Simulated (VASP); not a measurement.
# TbCl (Pm-3m) in VASP: single point with PBE

Aim: the single point of TbCl with PBE.

Program: VASP 6.6.1. These are calculated values, not measurements. Logs are shortened: lines on timing, memory, paths and dates and some standing lists are left out, and cuts for length are marked.

### Step 1. The cell of the first run

Symmetry: Pm-3m, No. 221, cubic system. Conventional cell: a = 3.462 Å, b = 3.462 Å, c = 3.462 Å, α = 90.00°, β = 90.00°, γ = 90.00°. Tb (site symmetry m-3m) has 8 Cl at 3.00 Å and 6 Tb at 3.46 Å within 3.9 Å. Cl (site symmetry m-3m) has 8 Tb at 3.00 Å and 6 Cl at 3.46 Å within 3.9 Å.

The cell was generated, and may not be a known phase.

### Step 2. Single point, PBE

File INCAR:

```
SYSTEM = TbCl
PREC     = Accurate       ! precision mode
ENCUT    = 600            ! plane-wave cutoff, eV
EDIFF    = 1E-6           ! SCF threshold, eV
ISMEAR   = 0              ! smearing method
SIGMA    = 0.1            ! smearing width, eV
LREAL    = .FALSE.        ! projectors in reciprocal space
LASPH    = .TRUE.         ! aspherical terms in the spheres
NELM     = 200            ! most SCF steps
ALGO     = Normal         ! electronic algorithm
ISIF     = 2              ! what is computed and relaxed
LWAVE    = .FALSE.        ! write WAVECAR
LCHARG   = .TRUE.         ! write CHGCAR
GGA      = PE             ! functional
LELF     = .TRUE.         ! ELF
LVHAR    = .TRUE.       
NBANDS   = 20             ! bands
GGA_COMPAT= .FALSE.      
LMAXMIX  = 6              ! l up to which the mixer works
```

File KPOINTS:

```
regular mesh
0
G
  6 6 6
  0 0 0
```

File POSCAR:

```
TbCl
1.0
    3.4619995144      0.0000000000      0.0000000000
    0.0000000000      3.4619995144      0.0000000000
    0.0000000000      0.0000000000      3.4619995144
Tb Cl
1 1
Direct
    0.5000000000      0.5000000000      0.5000000000
    0.0000000000      0.0000000000      0.0000000000
```

Potentials or basis: VASP PAW PBE potentials, release 64 (Tb, Cl).

Command:

```
$ cat potpaw_PBE.64/Tb/POTCAR potpaw_PBE.64/Cl/POTCAR > POTCAR
$ mpirun -np 1 vasp_std > vasp.out
```

OUTCAR:

```text
SYSTEM = TbCl
   PREC = Accurate
   ENCUT = 600
   EDIFF = 1E-6
   ISMEAR = 0
   LREAL = .FALSE.
   LASPH = .TRUE.
   NELM = 200
   ISIF = 2
   GGA = PE

 ion  position               nearest neighbor table
   1  0.500  0.500  0.500-   2 3.00   2 3.00   2 3.00   2 3.00   2 3.00   2 3.00   2 3.00   2 3.00

   2  0.000  0.000  0.000-   1 3.00   1 3.00   1 3.00   1 3.00   1 3.00   1 3.00   1 3.00   1 3.00

  LATTYP: Found a simple cubic cell.
 ALAT       =     3.4619995144

  Lattice vectors:

 A1 = (   3.4619995144,   0.0000000000,   0.0000000000)
 A2 = (   0.0000000000,   3.4619995144,   0.0000000000)
 A3 = (   0.0000000000,   0.0000000000,   3.4619995144)

Analysis of symmetry for initial positions (statically):
=====================================================================
 Subroutine PRICEL returns:
 Original cell was already a primitive cell.

 Routine SETGRP: Setting up the symmetry group for a
 simple cubic supercell.

 Subroutine GETGRP returns: Found 48 space group operations
 (whereof 48 operations were pure point group operations)
 out of a pool of 48 trial point group operations.

The static configuration has the point symmetry O_h .

Analysis of symmetry for dynamics (positions and initial velocities):
=====================================================================
 Subroutine PRICEL returns:
 Original cell was already a primitive cell.

 Routine SETGRP: Setting up the symmetry group for a
 simple cubic supercell.

 Subroutine GETGRP returns: Found 48 space group operations
 (whereof 48 operations were pure point group operations)
 out of a pool of 48 trial point group operations.

The dynamic configuration has the point symmetry O_h .

 Subroutine INISYM returns: Found 48 space group operations
 (whereof 48 operations are pure point group operations),
 and found     1 'primitive' translations

----------------------------------------------------------------------------------------

                                     Primitive cell

  volume of cell :      41.4936

  direct lattice vectors                    reciprocal lattice vectors
     3.461999514  0.000000000  0.000000000     0.288850416  0.000000000  0.000000000
     0.000000000  3.461999514  0.000000000     0.000000000  0.288850416  0.000000000
     0.000000000  0.000000000  3.461999514     0.000000000  0.000000000  0.288850416

  length of vectors
     3.461999514  3.461999514  3.461999514     0.288850416  0.288850416  0.288850416

  position of ions in fractional coordinates (direct lattice)
     0.500000000  0.500000000  0.500000000
     0.000000000  0.000000000  0.000000000

  ion indices of the primitive-cell ions
   primitive index   ion index
                 1           1
                 2           2

----------------------------------------------------------------------------------------

 KPOINTS: regular mesh

Automatic generation of k-mesh.
 Grid dimensions read from file:
 generate k-points for:    6    6    6

 Generating k-lattice:

  Cartesian coordinates                     Fractional coordinates (reciprocal lattice)
     0.048141736  0.000000000  0.000000000     0.166666667  0.000000000  0.000000000
     0.000000000  0.048141736  0.000000000     0.000000000  0.166666667  0.000000000
     0.000000000  0.000000000  0.048141736     0.000000000  0.000000000  0.166666667

  Length of vectors
     0.048141736  0.048141736  0.048141736

  Shift w.r.t. Gamma in fractional coordinates (k-lattice)
     0.000000000  0.000000000  0.000000000

 Subroutine IBZKPT returns following result:
 ===========================================

 Found     20 irreducible k-points:

 Following reciprocal coordinates:
            Coordinates               Weight
  0.000000  0.000000  0.000000      1.000000
  0.166667  0.000000  0.000000      6.000000
  0.333333  0.000000  0.000000      6.000000
  0.500000  0.000000  0.000000      3.000000
  0.166667  0.166667  0.000000     12.000000
  0.333333  0.166667  0.000000     24.000000
[... 12 lines left out ...]
  0.500000  0.500000  0.333333      6.000000
  0.500000  0.500000  0.500000      1.000000
   k-points           NKPTS =     20   k-points in BZ     NKDIM =     20   number of bands    NBANDS=     20
   number of dos      NEDOS =    301   number of ions     NIONS =      2
   total plane-waves  NPLWV =  21952
   dimension x,y,z NGX =    28 NGY =   28 NGZ =   28
   dimension x,y,z NGXF=    56 NGYF=   56 NGZF=   56
   ions per type =               1   1
   NGX,Y,Z   is equivalent  to a cutoff of  13.45, 13.45, 13.45 a.u.
   NGXF,Y,Z  is equivalent  to a cutoff of  26.89, 26.89, 26.89 a.u.
 SYSTEM =  TbCl
   PREC   = accura    normal or accurate (medium, high low for compatibility)
   ISTART =      0    job   : 0-new  1-cont  2-samecut
   ICHARG =      2    charge: 1-file 2-atom 10-const
   ISPIN  =      1    spin polarized calculation?
   LNONCOLLINEAR =      F non collinear calculations
   LSORBIT =      F    spin-orbit coupling
   LASPH  =      T    aspherical Exc in radial PAW
   ENCUT  =  600.0 eV  44.10 Ry    6.64 a.u.   6.91  6.91  6.91*2*pi/ulx,y,z
   NELM   =    200;   NELMIN=  2; NELMDL= -5     # of ELM steps
   EDIFF  = 0.1E-05   stopping-criterion for ELM
   LREAL  =      F    real-space projection
   EDIFFG = 0.1E-04   stopping-criterion for IOM
   NSW    =      0    number of steps for IOM
   IBRION =     -1    ionic relax: 0-MD 1-quasi-New 2-CG
   NFREE  =      0    steps in history (QN), initial steepest desc. (CG)
   ISIF   =      2    stress and relaxation
   ISYM   =      2    0-nonsym 1-usesym 2-fastsym
   POTIM  = 0.5000    time-step for ionic-motion
   TEBEG  =    0.0;   TEEND  =   0.0 temperature during run
   PSTRESS=    0.0 pullay stress
   NELECT =      26.0000    total number of electrons
   NUPDOWN=      -1.0000    fix difference up-down
   EMIN   =  10.00;   EMAX   =-10.00  energy-range for DOS
   EFERMI =   0.00;   METHOD = LEGACY
   ISMEAR =     0;   SIGMA  =   0.10  broadening in eV -4-tet -1-fermi 0-gaus
   EFERMI_NEDOS =   21; number of points for ismear=-14 and -15
   IALGO  =     38    algorithm
   IMIX   =      4    mixing-type and parameters
     AMIX     =   0.40;   BMIX     =  1.00
     AMIX_MAG =   1.60;   BMIX_MAG =  1.00
  volume/ion in A,a.u.               =      20.75       140.01
  Fermi-wavevector in a.u.,A,eV,Ry     =   1.400895  2.647308 26.701529  1.962507
  Thomas-Fermi vector in A             =   2.523810
   LORBIT       =      0    0 simple, 1 ext, 2 COOP (PROOUT), +10 PAW based schemes
   GGA     = PE    functional components
   LHFCALC =     F    Hartree Fock is set to
   AEXX    =    0.0000 exact exchange contribution
   IVDW    =     0    specifies the selected vdW correction
   LEPSILON=     F    determine dielectric tensor
   LRPA    =     F    only Hartree local field effects (RPA)
 non-spin polarized calculation
 Gauss-broadening in eV      SIGMA  =   0.10
  energy-cutoff  :      600.00
  volume of cell :       41.49
 maximum number of plane-waves:      1409
 NGX is ok and might be reduce to    28
   NGX = 13   NGY = 13   NGZ = 13

 number of electron      25.9999996 magnetization

 Free energy of the ion-electron system (eV)
  ---------------------------------------------------
  ext. energy  EPLUGINS =         0.00000000
  ---------------------------------------------------
  free energy    TOTEN  =        -8.46111851 eV

  energy without entropy =       -8.25161959  energy(sigma->0) =       -8.35636905

 E-fermi :   6.7328     XC(G=0): -10.9353

 val. band max:        6.7308335308   @ k =   0.5000   0.3333   0.0000
 cond. band min:       6.7352621087   @ k =   0.3333   0.1667   0.1667
 fundamental gap:      0.0044285780
 Fermi energy:         6.7327610355

 k-point     1 :       0.0000    0.0000    0.0000
  band No.  band energies     occupation
      1     -37.2414      2.00000
      2     -14.3322      2.00000
      3     -14.3322      2.00000
      4     -14.3322      2.00000
      5     -12.3303      2.00000
      6       0.7684      2.00000
[... 12 lines left out ...]
     19      11.2841      0.00000
     20      11.2841      0.00000

 k-point     2 :       0.1667    0.0000    0.0000
  band No.  band energies     occupation
      1     -37.2313      2.00000
      2     -14.6480      2.00000
      3     -14.3121      2.00000
      4     -14.3121      2.00000
      5     -12.0331      2.00000
      6      -0.1545      2.00000
[... 12 lines left out ...]
     19      11.2440      0.00000
     20      11.2453      0.00000

 k-point     3 :       0.3333    0.0000    0.0000
  band No.  band energies     occupation
      1     -37.2109      2.00000
      2     -15.1400      2.00000
      3     -14.2715      2.00000
      4     -14.2715      2.00000
      5     -11.5505      2.00000
      6      -1.4921      2.00000
[... 12 lines left out ...]
     19      11.3292      0.00000
     20      11.3292      0.00000

 k-point     4 :       0.5000    0.0000    0.0000
  band No.  band energies     occupation
      1     -37.2007      2.00000
      2     -15.3486      2.00000
      3     -14.2509      2.00000
      4     -14.2509      2.00000
      5     -11.3313      2.00000
      6      -2.0479      2.00000
[... 12 lines left out ...]
     19      11.3407      0.00000
     20      11.4947      0.00000

 k-point     5 :       0.1667    0.1667    0.0000
  band No.  band energies     occupation
      1     -37.2213      2.00000
      2     -14.6924      2.00000
      3     -14.4862      2.00000
      4     -14.2930      2.00000
      5     -11.8515      2.00000
      6      -0.3495      2.00000
[... 12 lines left out ...]
     19      10.4892      0.00000
     20      11.1989      0.00000

 k-point     6 :       0.3333    0.1667    0.0000
  band No.  band energies     occupation
      1     -37.2012      2.00000
      2     -15.0643      2.00000
      3     -14.4677      2.00000
      4     -14.2544      2.00000
      5     -11.5544      2.00000
      6      -1.2843      2.00000
[... 12 lines left out ...]
     19      10.2017      0.00000
     20      11.4354      0.00000

 k-point     7 :       0.5000    0.1667    0.0000
  band No.  band energies     occupation
      1     -37.1911      2.00000
      2     -15.2529      2.00000
      3     -14.4289      2.00000
      4     -14.2349      2.00000
      5     -11.4238      2.00000
      6      -1.7281      2.00000
[... 12 lines left out ...]
     19      10.6492      0.00000
     20      10.7715      0.00000
[... 185 lines left out ...]
 k-point    16 :       0.5000    0.5000    0.1667
  band No.  band energies     occupation
      1     -37.1528      2.00000
      2     -14.8905      2.00000
      3     -14.8905      2.00000
      4     -14.3446      2.00000
      5     -11.6701      2.00000
      6      -0.8951      2.00000
[... 12 lines left out ...]
     19       8.9856      0.00000
     20      14.0566      0.00000

 k-point    17 :       0.3333    0.3333    0.3333
  band No.  band energies     occupation
      1     -37.1532      2.00000
      2     -14.7907      2.00000
      3     -14.6915      2.00000
      4     -14.6915      2.00000
      5     -11.5414      2.00000
      6      -0.9331      2.00000
[... 12 lines left out ...]
     19      11.0498      0.00000
     20      11.0545      0.00000

 k-point    18 :       0.5000    0.3333    0.3333
  band No.  band energies     occupation
      1     -37.1436      2.00000
      2     -14.8805      2.00000
      3     -14.6914      2.00000
      4     -14.6608      2.00000
      5     -11.5273      2.00000
      6      -1.2200      2.00000
[... 12 lines left out ...]
     19      11.0668      0.00000
     20      11.7777      0.00000

 k-point    19 :       0.5000    0.5000    0.3333
  band No.  band energies     occupation
      1     -37.1342      2.00000
      2     -14.8241      2.00000
      3     -14.8241      2.00000
      4     -14.6462      2.00000
      5     -11.4919      2.00000
      6      -1.3016      2.00000
[... 12 lines left out ...]
     19      10.4796      0.00000
     20      12.7671      0.00000

 k-point    20 :       0.5000    0.5000    0.5000
  band No.  band energies     occupation
      1     -37.1249      2.00000
      2     -14.7903      2.00000
      3     -14.7903      2.00000
      4     -14.7903      2.00000
      5     -11.3968      2.00000
      6      -1.4957      2.00000
[... 12 lines left out ...]
     19      11.3541      0.00000
     20      11.3541      0.00000

------------------------ aborting loop because EDIFF is reached ----------------------------------------

  FORCE on cell =-STRESS in cart. coord.  units (eV):
  Direction    XX          YY          ZZ          XY          YZ          ZX
  --------------------------------------------------------------------------------------
  -------------------------------------------------------------------------------------
  Total       -0.0427222     -0.0427222     -0.0427222      0.0000000      0.0000000     -0.0000000
  in kB       -1.6496189     -1.6496189     -1.6496189      0.0000000      0.0000000     -0.0000000
  external PRESSURE =      -1.6496189 kB  Pullay stress =       0.0000000 kB

 VOLUME and BASIS-vectors are now :
 -----------------------------------------------------------------------------
  energy-cutoff  :      600.00
  volume of cell :       41.49
      direct lattice vectors                 reciprocal lattice vectors
     3.461999514  0.000000000  0.000000000     0.288850416  0.000000000  0.000000000
     0.000000000  3.461999514  0.000000000     0.000000000  0.288850416  0.000000000
     0.000000000  0.000000000  3.461999514     0.000000000  0.000000000  0.288850416

 POSITION                                       TOTAL-FORCE (eV/Angst)
 -----------------------------------------------------------------------------------
      1.73100      1.73100      1.73100         0.000000      0.000000      0.000000
      0.00000      0.00000      0.00000         0.000000      0.000000      0.000000
 -----------------------------------------------------------------------------------
    total drift:                                0.000000      0.000000      0.000000

  FREE ENERGIE OF THE ION-ELECTRON SYSTEM (eV)
  ---------------------------------------------------
  free  energy   TOTEN  =        -8.4611185099 eV

  energy  without entropy=       -8.2516195850  energy(sigma->0) =       -8.35636905
```

Wall time 44 s (1 thread of Intel Xeon (Emerald Rapids), shared host); peak memory 0.17 GiB.

Results:

| Property | Result |
| --- | --- |
| Free energy | -8.4611 eV |
| Pressure | -0.2 GPa |
| Band gap on the k mesh | zero (bands 13 and 14 overlap by 0.14 eV) |

Caveat: spin-orbit coupling is left out, which moves the levels of the heavy elements; the run has no spin polarisation; semilocal functionals describe open f shells poorly, which spoils levels, moments and volumes. Spin polarisation is off, so any magnetic state and its effect on volume and gap are missing.
